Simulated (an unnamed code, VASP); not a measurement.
# Cross-check of P4S3 (Pnma) between VASP and the unnamed code, part 3 of 3

One calculation is typed for both programs; each brings its own data sets. How far apart do they land? Of the first pair: The structure shown is the start of the unnamed-code relaxation below; VASP solves that cell, so the two are compared at the walk's first step.

VASP 6.6.1 and the unnamed code.

So far. Step 3 (VASP: single point, PBE, start cell, pair 1): The run ends at a pressure of 1.54 GPa, with forces up to 0.29 eV/Å.

## Step 6: VASP: single point, PBE, relaxed cell, pair 2

Level of this step: PBE; plane waves and PAW (P, S) (VASP).

The same cell, functional, mesh and smearing now go to VASP, with its own data sets.

Contents of INCAR:

```
SYSTEM = P4S3
PREC = Accurate
ENCUT = 500
EDIFF = 1E-06
NELM = 120
ISMEAR = -1
SIGMA = 0.01
LREAL = .FALSE.
ALGO = Normal
GGA = PE
NBANDS = 96
LORBIT = 11
LWAVE = .FALSE.
LCHARG = .FALSE.
ISIF = 2
LASPH = .TRUE.
GGA_COMPAT = .FALSE.
EFERMI = MIDGAP
KPAR = 4
```

Contents of POSCAR:

```
P4S3
1.0
   11.7989003202      0.0000000000      0.0000000000
    0.0000000000     11.0082583437      0.0000000000
    0.0000000000      0.0000000000      7.4707414863
P S
16 12
Direct
    0.9369071896      0.8527312590      0.7345118892
    0.5630928104      0.1472687410      0.2345118892
    0.0630928104      0.3527312590      0.2654881108
    0.4369071896      0.6472687410      0.7654881108
    0.6645379457      0.2500000000      0.8503019061
    0.8354620543      0.7500000000      0.3503019061
    0.3354620543      0.7500000000      0.1496980939
    0.1645379457      0.2500000000      0.6496980939
    0.4267642374      0.2500000000      0.0858487333
    0.0732357626      0.7500000000      0.5858487333
    0.5732357626      0.7500000000      0.9141512667
    0.9267642374      0.2500000000      0.4141512667
    0.0630928104      0.1472687410      0.2654881108
    0.4369071896      0.8527312590      0.7654881108
    0.5630928104      0.3527312590      0.2345118892
    0.9369071896      0.6472687410      0.7345118892
    0.3190993799      0.8970832051      0.9673157713
    0.1809006201      0.3970832051      0.4673157713
    0.6809006201      0.1029167949      0.0326842287
    0.8190993799      0.8970832051      0.5326842287
    0.1809006201      0.1029167949      0.4673157713
    0.3190993799      0.6029167949      0.9673157713
    0.8190993799      0.6029167949      0.5326842287
    0.6809006201      0.3970832051      0.0326842287
    0.9855598877      0.2500000000      0.6806371682
    0.5144401123      0.7500000000      0.1806371682
    0.0144401123      0.7500000000      0.3193628318
    0.4855598877      0.2500000000      0.8193628318
```

Contents of KPOINTS:

```
Automatic mesh
0
Gamma
3 3 4
0 0 0
```

Potentials, in the order of the species: P and S (PBE family, release 64).

Launch:

```
mpirun -np 4 vasp_std
```

Output:

```text
[banner, memory and clock lines left out]
running    4 mpi-ranks, on    1 nodes
[...]
[... a notice as in an earlier step ...]

 LDA part: xc-table for (Slater+PW92), standard interpolation
 POSCAR, INCAR and KPOINTS ok, starting setup
[...]
entering main loop
       N       E                     dE             d eps       ncg     rms          rms(c)
DAV:   1     0.909730131242E+03    0.90973E+03   -0.57141E+04  2304   0.124E+03
DAV:   2    -0.395426662206E+02   -0.94927E+03   -0.92618E+03  2968   0.226E+02
DAV:   3    -0.138568839168E+03   -0.99026E+02   -0.98343E+02  2608   0.792E+01
DAV:   4    -0.142318981390E+03   -0.37501E+01   -0.37352E+01  3352   0.162E+01
[...]
DAV:  15    -0.140310378776E+03   -0.13932E-05   -0.53547E-06  2792   0.588E-03    0.775E-03
DAV:  16    -0.140310379873E+03   -0.10965E-05   -0.13531E-06  1824   0.402E-03    0.117E-03
DAV:  17    -0.140310380105E+03   -0.23251E-06   -0.24636E-07  1728   0.169E-03
   1 F= -.14031038E+03 E0= -.14031038E+03  d E =0.000000E+00
```

Parts of OUTCAR (step 6):

```text
  Total       -1.6522412     -1.1894492     -1.9797428      0.0000000      0.0000000      0.0000000
  in kB       -2.7280994     -1.9639600     -3.2688538      0.0000000      0.0000000      0.0000000
  external PRESSURE =      -2.6536377 kB  Pullay stress =       0.0000000 kB

 POSITION                                       TOTAL-FORCE (eV/Angst)
 -----------------------------------------------------------------------------------
     11.05447      9.38709      5.48735        -0.021284     -0.038116     -0.073214
      6.64388      1.62117      1.75198         0.021284      0.038116     -0.073214
      0.74443      3.88296      1.98339         0.021284     -0.038116      0.073214
      5.15502      7.12530      5.71876        -0.021284      0.038116      0.073214
      7.84082      2.75206      6.35239        -0.054824      0.000000      0.078711
      9.85753      8.25619      2.61701         0.054824      0.000000      0.078711
      3.95808      8.25619      1.11836         0.054824      0.000000     -0.078711
      1.94137      2.75206      4.85373        -0.054824     -0.000000     -0.078711
      5.03535      2.75206      0.64135         0.081884      0.000000     -0.030182
      0.86410      8.25619      4.37672        -0.081884      0.000000     -0.030182
      6.76355      8.25619      6.82939        -0.081884      0.000000      0.030182
     10.93480      2.75206      3.09402         0.081884      0.000000      0.030182
      0.74443      1.62117      1.98339         0.021284      0.038116      0.073214
      5.15502      9.38709      5.71876        -0.021284     -0.038116      0.073214
[...]
-----------------------------------------------------------------------------------
    total drift:                                0.000000     -0.000000      0.000000

  FREE ENERGIE OF THE ION-ELECTRON SYSTEM (eV)
  ---------------------------------------------------
  free  energy   TOTEN  =      -140.3103801053 eV

  energy  without entropy=     -140.3103801053  energy(sigma->0) =     -140.31038011

[... 1 part as in an earlier step ...]

[... 2 further parts left out ...]
[key lines of the parts left out:]
E-fermi :   1.0620
```

The run ends at a pressure of -0.27 GPa, with forces up to 0.096 eV/Å.

## Step 7: Side by side

What differs besides the data sets and the points named for the pairs above, as far as they apply: the cutoff is 420 eV in the unnamed code and 500 eV in VASP; the unnamed code's pressure holds a Pulay correction, VASP's none. Total energies have different zeros and are not compared.

Both answers:

```csv
quantity,unnamed code,VASP,difference
pressure (GPa),0.01,-0.27,+0.28
gap on the k mesh (eV),2.898,2.914,-0.016
```

Forces on 7 of the 28 atoms, those with the largest forces and the largest differences (eV/Å; atoms numbered as in POSCAR):

```csv
atom,"unnamed code x, y, z","VASP x, y, z"
P5,"0.000, 0.000, -0.002","-0.055, 0.000, 0.079"
P6,"0.000, 0.000, -0.002","0.055, 0.000, 0.079"
P7,"0.000, 0.000, 0.002","0.055, 0.000, -0.079"
P8,"0.000, 0.000, 0.002","-0.055, 0.000, -0.079"
P10,"0.000, 0.000, -0.001","-0.082, 0.000, -0.030"
P11,"0.000, 0.000, 0.001","-0.082, 0.000, 0.030"
P12,"0.000, 0.000, 0.001","0.082, 0.000, 0.030"
```

The forces differ by 50 meV/Å r.m.s., where the r.m.s. force is 0.002 eV/Å in the unnamed code and 0.050 eV/Å in VASP: the atoms lie near their places of rest in the unnamed code, so a percentage would say little (all taken over all components). A gap on the mesh is an upper bound, since the band edges may lie between its points.

## Step 8: Outcome

```json
{
 "r.m.s. force difference (single point, PBE, start cell, pair 1)": "53 meV/Å",
 "r.m.s. force difference (single point, PBE, relaxed cell, pair 2)": "50 meV/Å"
}
```

**Reading.** The r.m.s. force difference is 53 meV/Å (single point, PBE, start cell, pair 1), beyond the 12 meV/Å picked in this series as the mark of a large difference. What causes the difference of the single point, PBE, start cell, pair 1 pair stays open here. What causes the difference of the single point, PBE, relaxed cell, pair 2 pair stays open here. How closely two codes agree says nothing of how well the functional describes the real material.

[Lines on the potential files, build, host, timing and source positions are cut from VASP's logs without a mark.]

[Logs are printed without paths, hosts, clocks, repeated set-up lines and the standing remarks that a program may print on its own settings, such as how far it seeks lower states.]

[Hosts, paths, dates, database ids (printed as entryN), source tags and the programs' standing remarks are cut or masked in the printed files.]

[VASP runs that did not converge can be left out without a line of their own.]
